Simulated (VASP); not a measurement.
Write the native input for VASP 6.6.1 that does the following.

```
Task                   : relaxation of cell and atoms
Functional             : PBE
Potentials or basis    : VASP PAW PBE potentials, release 64 (Si)
Cutoff                 : 600 eV
k mesh                 : 12 × 12 × 6
Occupations            : gaussian, width 0.02 eV
Spin                   : no spin polarisation
Dipole correction      : no
Further INCAR settings : ALGO = Normal; EDIFF = 1e-07; IBRION = 2; EDIFFG = -0.01; NSW = 80; ISIF = 3
```

The structure of Si lies in POSCAR:

```
Si
1.0
    3.8553653379      0.0000000000      0.0000000000
   -1.9276826689      3.3388443235      0.0000000000
    0.0000000000      0.0000000000      6.3580938506
Si
4
Direct
    0.6666666667      0.3333333333      0.0627911807
    0.3333333333      0.6666666667      0.5627911807
    0.6666666667      0.3333333333      0.4372088193
    0.3333333333      0.6666666667      0.9372088193
```

This isn't the form of Si at room conditions, which is diamond.

These files were run (other wordings do the same):

INCAR

```
SYSTEM = Si
PREC = Accurate
ENCUT = 600
EDIFF = 1E-7
ISMEAR = 0
SIGMA = 0.02
LREAL = .False.
LASPH = .True.
NELM = 100
ALGO = Normal
ISIF = 3
LWAVE = .False.
LCHARG = .False.
GGA = PE
IBRION = 2
NSW = 80
EDIFFG = -0.01
```

KPOINTS

```
regular mesh
0
Gamma
  12 12 6
  0 0 0
```

Potentials or basis: VASP PAW PBE potentials, release 64 (Si).

Launch:

```sh
$ cat potpaw_PBE.64/Si/POTCAR > POTCAR
$ mpirun -np 1 vasp_std > vasp.out
```

Results of the run:

| Item | Value |
| --- | --- |
| Relaxed volume | 20.42 Å³/atom |
| Relaxed cell | a = 3.850 Å, b = 3.850 Å, c = 6.363 Å, α = 90.00°, β = 90.00°, γ = 120.00° |
| Space group after relaxing (to 0.1 Å) | P6_3/mmc (No. 194) |
| Energy gained by relaxing | 0.1 meV/atom |
| Ionic steps | 5 |
| Pressure after relaxing | 0.0 GPa |
| Band gap on the k mesh | 0.45 eV (least direct gap 0.99 eV) |

Run time: 81 s on 1 thread of Intel(R) Xeon(R) 6975P-C (Granite Rapids), on a shared host, peak memory 0.26 GiB.
